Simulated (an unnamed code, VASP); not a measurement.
**AlAg in VASP and in the unnamed code**

```xyz
2
Lattice="2.9264 0.0366 0.0366 -1.4315 2.5160 0.0134 0.0553 0.0553 4.4276" Properties=species:S:1:pos:R:3 pbc="T T T"
Al    0.0277    0.0277    2.2138
Ag    1.4738    0.8631    0.0288
```

The cell comes from a database or a generator and needn't be the stable form of this composition.

Alike in both runs: task single point; functional LDA; k mesh 9 × 9 × 5; occupations methfessel-paxton of order 1, width 0.3 eV; no spin polarisation.

```csv
,VASP,unnamed code
version,VASP 6.6.1,unnamed code
potentials or method,"VASP PAW LDA potentials, release 64 (Al, Ag)","plane waves, PAW"
plane-wave cutoff (eV),520,520
valence electrons in the cell,14,22
```

```csv
,VASP,unnamed code,unnamed code less VASP
pressure (GPa),-4.5,-4.7,-0.17
largest component of the traceless stress (GPa),2.68,2.83,+0.148
```

The two sets of potentials don't hold the same shells in valence.
